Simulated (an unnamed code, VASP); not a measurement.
# ZrO2 (Pca2_1): VASP beside the unnamed code, part 2 of 2

One calculation is typed for both programs; each brings its own data sets. How far apart do they land? The cell is taken from a series of runs on this material, whose earlier steps may have relaxed, scaled, displaced or heated it; both programs get it as it stands.

VASP 6.6.1 and the unnamed code.

So far. Step 2 (VASP: single point, PBE0): The run ends at a pressure of 1.31 GPa, with forces up to 0.029 eV/Å.

## (3) the unnamed code: single point, PBE0

Level of this step: the unnamed code beside VASP: Kohn-Sham DFT, plane waves, PBE0 (unnamed code).

The unnamed code runs on its PAW soft_1 files.

The same cell, functional and mesh now go to the unnamed code.

File input.yaml:

```yaml
crystal:
  lattice:
    - [-5.25687232, 5.0500748, 5.07055471]
    - [5.25687232, -5.0500748, 5.07055471]
    - [5.25687232, 5.0500748, -5.07055471]
  atoms:
    - { symbol: Zr, position: [0.2423798863228, 0.3911178863606, 0.8825179479496] }
    - { symbol: Zr, position: [0.2423798863228, 0.8911178863606, 0.3825179479496] }
    - { symbol: Zr, position: [0.7423798863228, 0.3911178863606, 0.3825179479496] }
    - { symbol: Zr, position: [0.7423798863228, 0.8911178863606, 0.8825179479496] }
    - { symbol: Zr, position: [0.008599938411032, 0.1411178863606, 0.3987380000378] }
    - { symbol: Zr, position: [0.008599938411032, 0.6411178863606, 0.8987380000378] }
    - { symbol: Zr, position: [0.508599938411, 0.1411178863606, 0.8987380000378] }
    - { symbol: Zr, position: [0.508599938411, 0.6411178863606, 0.3987380000378] }
    - { symbol: Zr, position: [0.258599938411, 0.1098619383732, 0.1174820520504] }
    - { symbol: Zr, position: [0.258599938411, 0.6098619383732, 0.6174820520504] }
    - { symbol: Zr, position: [0.758599938411, 0.1098619383732, 0.6174820520504] }
    - { symbol: Zr, position: [0.758599938411, 0.6098619383732, 0.1174820520504] }
    - { symbol: Zr, position: [0.4923798863228, 0.3598619383732, 0.6012619999622] }
    - { symbol: Zr, position: [0.4923798863228, 0.8598619383732, 0.1012619999622] }
    - { symbol: Zr, position: [0.9923798863228, 0.3598619383732, 0.1012619999622] }
    - { symbol: Zr, position: [0.9923798863228, 0.8598619383732, 0.6012619999622] }
    - { symbol: O, position: [0.4824668606241, 0.3646308822411, 0.3465766537787] }
    - { symbol: O, position: [0.4824668606241, 0.8646308822411, 0.8465766537787] }
    - { symbol: O, position: [0.9824668606241, 0.3646308822411, 0.8465766537787] }
    - { symbol: O, position: [0.9824668606241, 0.8646308822411, 0.3465766537787] }
    - { symbol: O, position: [0.2692625822147, 0.4842601401311, 0.149023136166] }
    - { symbol: O, position: [0.2692625822147, 0.9842601401311, 0.649023136166] }
    - { symbol: O, position: [0.7692625822147, 0.4842601401311, 0.649023136166] }
    - { symbol: O, position: [0.7692625822147, 0.9842601401311, 0.149023136166] }
    - { symbol: O, position: [0.3352370039651, 0.2342601401311, 0.9649975579164] }
    - { symbol: O, position: [0.3352370039651, 0.7342601401311, 0.4649975579164] }
    - { symbol: O, position: [0.8352370039651, 0.2342601401311, 0.4649975579164] }
    - { symbol: O, position: [0.8352370039651, 0.7342601401311, 0.9649975579164] }
    - { symbol: O, position: [0.01805422846232, 0.1146308822411, 0.632164021617] }
    - { symbol: O, position: [0.01805422846232, 0.6146308822411, 0.132164021617] }
    - { symbol: O, position: [0.5180542284623, 0.1146308822411, 0.132164021617] }
    - { symbol: O, position: [0.5180542284623, 0.6146308822411, 0.632164021617] }
    - { symbol: O, position: [0.01926258221473, 0.1202394460487, 0.03500244208362] }
    - { symbol: O, position: [0.01926258221473, 0.6202394460487, 0.5350024420836] }
    - { symbol: O, position: [0.5192625822147, 0.1202394460487, 0.5350024420836] }
    - { symbol: O, position: [0.5192625822147, 0.6202394460487, 0.03500244208362] }
    - { symbol: O, position: [0.2680542284623, 0.3858902068453, 0.6534233462213] }
    - { symbol: O, position: [0.2680542284623, 0.8858902068453, 0.1534233462213] }
    - { symbol: O, position: [0.7680542284623, 0.3858902068453, 0.1534233462213] }
    - { symbol: O, position: [0.7680542284623, 0.8858902068453, 0.6534233462213] }
    - { symbol: O, position: [0.08523700396507, 0.3702394460487, 0.350976863834] }
    - { symbol: O, position: [0.08523700396507, 0.8702394460487, 0.850976863834] }
    - { symbol: O, position: [0.5852370039651, 0.3702394460487, 0.850976863834] }
    - { symbol: O, position: [0.5852370039651, 0.8702394460487, 0.350976863834] }
    - { symbol: O, position: [0.2324668606241, 0.1358902068453, 0.367835978383] }
    - { symbol: O, position: [0.2324668606241, 0.6358902068453, 0.867835978383] }
    - { symbol: O, position: [0.7324668606241, 0.1358902068453, 0.867835978383] }
    - { symbol: O, position: [0.7324668606241, 0.6358902068453, 0.367835978383] }
basis:
  ecutwfc: 420.0
  ecutrho_ratio: 4
  xc_grid: 2
  fft_grid_basis: typed
  precision: f64
kpoints:
  mp_grid: { grid: [1, 1, 1] }
hamiltonian:
  xc: pbe0
  pseudopotentials:
    kind: paw
    paw: { folder: soft_1, O: "soft_1/O.paw", Zr: "soft_1/Zr.paw" }
scf:
  max_iter: 60
  occupations: { method: fixed }
output:
  forces: true
checkpoint:
  write: "../host.hyb.run"
  compress: false
  write_wavefunctions: true
  write_every: 100000
```

Started as:

```sh
$ dft run input.yaml --threads 8 --pin off --max-ram 17899MiB --backend cpu --events-out ev --progress --plain --runs-dir out
```

Numbers of over 12 decimals in the logs are rounded to 6 here.

The log of the run:

```text
Engine: dft, aarch64-unknown-linux-gnu
Pseudopotentials: kind: paw
Pseudopotential: Zr, paw, valence charge 12, recommended cutoff 420 eV (normal), soft_1/Zr.paw
Pseudopotential: O, paw, valence charge 6, recommended cutoff 420 eV (normal), soft_1/O.paw
Functional definition: PBE0
  parameter a = 0.25
  parameter kappa = 0.804
  parameter beta = 0.066725
  exchange = (1 - a)*pbe_x(kappa = kappa, mu = beta*pi^2/3) + a*exact_x
  correlation = pbe_c(beta = beta)
davidson cushion auto → on  (no smearing: the cushion is to keep the highest requested band from converging to the state above it; pin scf.eigensolver.cushion to override)
Crystal: 48 atoms, lattice volume = 538.444 Å³
Basis set: ecut = 420 eV, 10501 PW (Γ), exchange–correlation on 120×120×120 points (8 copies of the dense FFT grid, shifted against one another)
Bands: 240, of which v1, the nominal top of the filled ones, is band 192 counted from 1 (191 counted from 0)
Symmetry: 16 space group operations
Space group: Pca21 (ITA 29), of the structure as read, at distance tolerance 8.1e-5 Å
k-points: 1
Non-local potential: Zr, projectors of the file, l = 0: 3, l = 1: 2, l = 2: 2, l = 3: 1
Non-local potential: O, projectors of the file, l = 0: 2, l = 1: 2, l = 2: 1
PAW form: soft (Blöchl's): semilocal exchange-correlation on the pseudo side does not see the compensation charge
PAW frozen core: Zr, regenerated for the run's functional, and the local potential with it (the file was generated under x = pbe(κ = 0.804, μ = 0.219515), c = pbe(β = 0.066725))
PAW frozen core: O, regenerated for the run's functional, and the local potential with it (the file was generated under x = pbe(κ = 0.804, μ = 0.219515), c = pbe(β = 0.066725))
PAW one-centre angular grid: Zr, 590 points (default); XC on 64 Gauss nodes
PAW one-centre angular grid: O, 110 points (default); XC on 64 Gauss nodes
Initial density: superposition of atomic densities (chi_scale 0.1, normalization cell, long waves kept (reshape's long-wave potential 0.01 eV rms))
Initial wavefunctions: pseudopotential atomic-orbital guess
Functional: x = pbe(κ = 0.804, μ = 0.219515), c = pbe(β = 0.066725), warm-up for x = 0.75 pbe(κ = 0.804, μ = 0.219515) + 0.25 exact, c = pbe(β = 0.066725)
SCF iter   1: F=—  HF=-85184.363255 eV  |F-HF|=—  |Δ(HF+E_count)|=         —  Δρ=5.75e-2  dr2=1.69e1  ethr=1.00e-1  ⟨swp⟩=4.0  Hψ=702  notcnv=0
preconditioner: auto → none  [insulator: Δε(μ)=4.147 eV  Ē_g=16.918 eV  n_scr=148 (ndim 8)  ℏωp=30.0 eV  f_vac=0.000]
SCF iter   2: F=—  HF=-85184.106438 eV  |F-HF|=—  |Δ(HF+E_count)|=   2.57e-1  Δρ=4.06e-2  dr2=4.87e0  ethr=4.40e-3  ⟨swp⟩=4.0  Hψ=697  notcnv=0
SCF iter   3: F=—  HF=-85184.064824 eV  |F-HF|=—  |Δ(HF+E_count)|=   4.16e-2  Δρ=1.91e-2  dr2=2.13e0  ethr=1.27e-3  ⟨swp⟩=5.0  Hψ=667  notcnv=0
iter 4 solved again at ethr=1.07e-5 eV; its pass at ethr=5.54e-4 eV (dr2=4.10e-2 eV) is discarded
SCF iter   4: F=—  HF=-85183.926334 eV  |F-HF|=—  |Δ(HF+E_count)|=   1.38e-1  Δρ=3.64e-3  dr2=3.69e-2  ethr=1.07e-5  ⟨swp⟩=4.0  Hψ=1263  notcnv=0
eigensolver tolerance schedule: the retry pair's looser diagonalisation over-reported the residual by 0.11 of it (diagonalisation noise at 0.12 of the residual, at the tolerance the schedule requests for it); recorded, not acted on — ethr = c·dr2/N_el stays at c = 1.0e-1
SCF iter   5: F=—  HF=-85183.945565 eV  |F-HF|=—  |Δ(HF+E_count)|=   1.92e-2  Δρ=1.83e-3  dr2=2.06e-2  ethr=9.60e-6  ⟨swp⟩=4.0  Hψ=720  notcnv=0
SCF iter   6: F=—  HF=-85183.941788 eV  |F-HF|=—  |Δ(HF+E_count)|=   3.78e-3  Δρ=6.06e-4  dr2=1.80e-3  ethr=5.36e-6  ⟨swp⟩=3.0  Hψ=614  notcnv=0
SCF iter   7: F=-85183.941624 eV  HF=-85183.941592 eV  |F-HF|=3.20e-5  |Δ(HF+E_count)|=   1.96e-4  Δρ=1.89e-4  dr2=7.47e-5  ethr=4.68e-7  ⟨swp⟩=3.0  Hψ=563  notcnv=0
SCF 1 stopped early in 7 iterations: F = -85183.941624 eV  dr2 = 7.47e-5
  greatest PAW one-centre occupation: 0.997 electrons in one spin orbital (limit 2), on the Zr atom at site 15 (counted from 0), in its partial waves of l = 0
Initial density: handed on by an earlier stage of this run
Initial wavefunctions: those handed on with the density
Functional: x = 0.75 pbe(κ = 0.804, μ = 0.219515) + 0.25 exact, c = pbe(β = 0.066725)
Exchange kernel: α = 0.2500, full range, Wigner–Seitz truncation, v(0) = 2294.8246 eV·Å³, q-mesh 1×1×1, nearest image of the exchange supercell L = 8.88 Å, pair-density grid 40×40×40, without the augmentation charges, whose exchange is taken in its separable form (sized by the pseudopotential files, 48×50×50 at the most)
Frozen-core exchange: fock
SCF iter   1: F=—  HF=-85217.630643 eV  |F-HF|=—  |Δ(HF+E_count)|=         —  Δρ=1.37e-2  dr2=1.61e0  ethr=1.95e-7  ⟨swp⟩=8.0  Hψ=1422  notcnv=0
[...]
SCF iter   4: F=—  HF=-85217.349603 eV  |F-HF|=—  |Δ(HF+E_count)|=   1.86e-2  Δρ=6.27e-4  dr2=2.14e-3  ethr=1.95e-7  ⟨swp⟩=5.0  Hψ=958  notcnv=0
SCF iter   5: F=—  HF=-85217.354833 eV  |F-HF|=—  |Δ(HF+E_count)|=   5.23e-3  Δρ=4.60e-4  dr2=8.95e-4  ethr=1.95e-7  ⟨swp⟩=4.0  Hψ=819  notcnv=0
SCF iter   6: F=-85217.354540 eV  HF=-85217.354612 eV  |F-HF|=7.23e-5  |Δ(HF+E_count)|=   2.21e-4  Δρ=1.35e-4  dr2=1.06e-4  ethr=1.95e-7  ⟨swp⟩=3.0  Hψ=639  notcnv=0
SCF 2 stopped early in 6 iterations: F = -85217.354540 eV  dr2 = 1.06e-4
  Residual-converged pass: ⟨swp⟩=4.0  Hψ=788  notcnv=0  max |occ|·‖R‖ = 6.1e-6 eV (tolerance 6.7e-6 eV)  dr2=1.07e-4  dr2_onsite=2.26e-6  max |Δocc| = 0.0e0
  greatest PAW one-centre occupation: 0.999 electrons in one spin orbital (limit 2), on the Zr atom at site 15 (counted from 0), in its partial waves of l = 0
hybrid outer 1: dexx = +3.481e-1 eV, tail = 4.26e-4 eV
Exchange kernel: α = 0.2500, full range, Wigner–Seitz truncation, v(0) = 2294.8246 eV·Å³, q-mesh 1×1×1, nearest image of the exchange supercell L = 8.88 Å, pair-density grid 40×40×40, without the augmentation charges, whose exchange is taken in its separable form (sized by the pseudopotential files, 48×50×50 at the most)
Frozen-core exchange: fock
SCF iter   1: F=—  HF=-85217.353287 eV  |F-HF|=—  |Δ(HF+E_count)|=         —  Δρ=1.32e-4  dr2=7.94e-5  ethr=5.54e-7  ⟨swp⟩=3.0  Hψ=541  notcnv=0
preconditioner: auto → none  [insulator: Δε(μ)=6.452 eV  Ē_g=20.027 eV  n_scr=148 (ndim 8)  ℏωp=30.0 eV  f_vac=0.004]
SCF iter   2: F=—  HF=-85217.353274 eV  |F-HF|=—  |Δ(HF+E_count)|=   1.31e-5  Δρ=4.70e-5  dr2=1.31e-5  ethr=1.97e-8  ⟨swp⟩=4.0  Hψ=666  notcnv=0
SCF iter   3: F=—  HF=-85217.353271 eV  |F-HF|=—  |Δ(HF+E_count)|=   2.57e-6  Δρ=8.77e-6  dr2=2.56e-6  ethr=2.48e-9  ⟨swp⟩=3.0  Hψ=620  notcnv=0
SCF iter   4: F=—  HF=-85217.353295 eV  |F-HF|=—  |Δ(HF+E_count)|=   2.43e-5  Δρ=4.11e-5  dr2=8.13e-6  ethr=2.73e-11  ⟨swp⟩=6.0  Hψ=976  notcnv=0
SCF iter   5: F=—  HF=-85217.353293 eV  |F-HF|=—  |Δ(HF+E_count)|=   2.38e-6  Δρ=6.39e-6  dr2=2.91e-7  ethr=2.73e-11  ⟨swp⟩=4.0  Hψ=926  notcnv=0
SCF iter   6: F=—  HF=-85217.353293 eV  |F-HF|=—  |Δ(HF+E_count)|=   7.92e-8  Δρ=2.79e-7  dr2=1.07e-7  ethr=2.73e-11  ⟨swp⟩=4.0  Hψ=702  notcnv=0
SCF iter   7: F=—  HF=-85217.353294 eV  |F-HF|=—  |Δ(HF+E_count)|=   8.00e-7  Δρ=5.41e-6  dr2=1.53e-7  ethr=2.91e-12 (applied; sched 1.00e-12)  ⟨swp⟩=7.0  Hψ=860  notcnv=0
SCF iter   8: F=-85217.353294 eV  HF=-85217.353294 eV  |F-HF|=1.46e-10  |Δ(HF+E_count)|=   4.73e-8  Δρ=2.40e-7  dr2=8.60e-9  ethr=6.96e-12 (applied; sched 1.00e-12)  ⟨swp⟩=4.0  Hψ=773  notcnv=0
SCF 3 converged in 8 iterations: F = -85217.353294 eV  dr2 = 8.60e-9
  Residual-converged pass: ⟨swp⟩=2.0  Hψ=446  notcnv=0  max |occ|·‖R‖ = 2.0e-6 eV (tolerance 2.2e-6 eV)  dr2=8.59e-9  dr2_onsite=2.05e-11  max |Δocc| = 0.0e0
  greatest PAW one-centre occupation: 0.999 electrons in one spin orbital (limit 2), on the Zr atom at site 3 (counted from 0), in its partial waves of l = 0
hybrid outer 2: dexx = +2.792e-5 eV, tail = 6.83e-8 eV, Δε = 1.47e-3 eV (about 1.90e-5 eV left of the loop's levels), ΔF = 6.88e-3 eV/Å (tail 3.95e-4)
hybrid SCF converged: 2 outer / 14 inner (+7 warm-up), last move |dexx| = 2.79e-5 eV, tail = 6.83e-8 eV
Stability not checked: this state was not tested for a lower state beside it, because the functional holds exact exchange (a hybrid, or Hartree-Fock), whose exchange loop this test does not read (fock_operator; see scf.lower_state_search)
Free energy (F): -85217.353295 eV
Frozen-core exchange: fock
Harris-Foulkes:  -85217.353295 eV  (|F-HF|=1.46e-10)
Internal energy: -85217.353295 eV  (E = F + TS)
E sigma→0 (E₀):  -85217.353295 eV
Fermi energy:    9.813595 eV
--- Per-component energies (eV) ---
  E_band       = -2092.033474
  E_kinetic    = 10529.143197
  E_local      = -18361.800165  (includes V_loc(G=0)·N_el)
  E_nonlocal   = 2770.565092
  E_hartree    = 6332.826014
  E_xc         = -3713.173486
  E_vxc        = -4557.129376  (∫ρ·V_xc dr)
  E_exx        = -1295.259687  (= α·E_x^exact, valence–valence)
  E_paw        = -52451.510895  (= ΣΔE_a)
  E_vpaw       = -2547.970382  (= ΣTr[D̂ρ^β])
  E_aug_tail   = 0.024276  (compensation charges beyond the density's cutoff)
  E_ewald      = -29021.246085
  E_core_change = -6.921558  (= ΣΔE_core)
  E_smearing   = -0.000000  (= −TS)
  E_closure    = 0.000002  (closes the sum)
  Σ components = -85217.353295   (vs F -85217.353295, Δ=0.00e0)
--- Forces (eV/Å), atoms counted from 1 ---
  atom   1  Zr     0.00058916     0.00173341    -0.00186558
  atom   2  Zr     0.00058916     0.00173341    -0.00186558
  atom   3  Zr     0.00058916     0.00173341    -0.00186558
  atom   4  Zr     0.00058916     0.00173341    -0.00186558
  atom   5  Zr     0.00058916    -0.00173341    -0.00186558
  atom   6  Zr     0.00058916    -0.00173341    -0.00186558
  atom   7  Zr     0.00058916    -0.00173341    -0.00186558
  atom   8  Zr     0.00058916    -0.00173341    -0.00186558
  atom   9  Zr    -0.00058916    -0.00173341    -0.00186558
  atom  10  Zr    -0.00058916    -0.00173341    -0.00186558
  atom  11  Zr    -0.00058916    -0.00173341    -0.00186558
  atom  12  Zr    -0.00058916    -0.00173341    -0.00186558
  atom  13  Zr    -0.00058916     0.00173341    -0.00186558
  atom  14  Zr    -0.00058916     0.00173341    -0.00186558
  atom  15  Zr    -0.00058916     0.00173341    -0.00186558
  atom  16  Zr    -0.00058916     0.00173341    -0.00186558
  atom  17  O     -0.00096395     0.00815110    -0.00027686
  atom  18  O     -0.00096395     0.00815110    -0.00027686
  atom  19  O     -0.00096395     0.00815110    -0.00027686
  atom  20  O     -0.00096395     0.00815110    -0.00027686
  atom  21  O     -0.00364733    -0.00482541     0.00209636
  atom  22  O     -0.00364733    -0.00482541     0.00209636
  atom  23  O     -0.00364733    -0.00482541     0.00209636
  atom  24  O     -0.00364733    -0.00482541     0.00209636
[...]
atom  41  O      0.00364733     0.00482541     0.00209636
  atom  42  O      0.00364733     0.00482541     0.00209636
  atom  43  O      0.00364733     0.00482541     0.00209636
  atom  44  O      0.00364733     0.00482541     0.00209636
  atom  45  O      0.00096395     0.00815110    -0.00027686
  atom  46  O      0.00096395     0.00815110    -0.00027686
  atom  47  O      0.00096395     0.00815110    -0.00027686
  atom  48  O      0.00096395     0.00815110    -0.00027686
  max |Σ_I F_I| component: 7.37e-4 eV/Å
--- Band table (eV) ---
  k-point 0: bands = [... 188 lower, 9.4053, 9.5426, 9.6971, 9.8136, 16.2656, 16.2656, 16.4756, 16.4756, ... 22 higher]
  guard bands above this table: 22 of the run's 240 bands. The solve was not asked for them (output.publish_guard_bands: true or output.eigenvalues: true publishes all)
```

Wall time 30 s (8 threads of Arm Neoverse V1, shared host); peak memory 1.3 GiB.

In the SCF lines HF is the Harris–Foulkes energy and dr2 the Hartree energy of the density residual, in eV; the loop may stop once dr2 is under the threshold and the program's other checks hold. Hψ counts applications of the Hamiltonian.

## (4) Side by side

Known differences besides the potentials themselves: exact exchange at q = 0 is treated differently, which shows on coarse meshes; VASP keeps PBE cores, the unnamed code makes them for the functional; fixed occupations in the unnamed code, narrow Gaussian smearing in VASP; the cutoff is 420 eV in the unnamed code and 520 eV in VASP (PREC = Accurate, projectors in real space); VASP takes a coarser grid for exact exchange (PRECFOCK = Fast). Total energies have different zeros and are not compared.

The two programs side by side:

```tsv
quantity	unnamed code	VASP	difference
gap on the k mesh (eV)	6.452	6.522	-0.070
```

The largest component of a force difference here is 20 meV/Å. A gap on the mesh is an upper bound, since the band edges may lie between its points.

## (5) Summary of results

| Quantity | Value |
| --- | --- |
| r.m.s. force difference (single point, PBE0) | 13 meV/Å |
| difference in gap on the k mesh (single point, PBE0) | -0.070 eV |

What this shows: The r.m.s. force difference is 13 meV/Å (single point, PBE0), beyond the 12 meV/Å picked in this series as the mark of a large difference. What causes the difference of the single point, PBE0 pair stays open here. How closely two codes agree says nothing of how well the functional describes the real material.

[Lines on the potential files, build, host, timing and source positions are cut from VASP's logs without a mark.]

[Logs are printed without paths, hosts, clocks, repeated set-up lines and the standing remarks that a program may print on its own settings, such as how far it seeks lower states.]

[Hosts, paths, dates, database ids (printed as entryN), source tags and the programs' standing remarks are cut or masked in the printed files.]

[VASP runs that did not converge can be left out without a line of their own.]
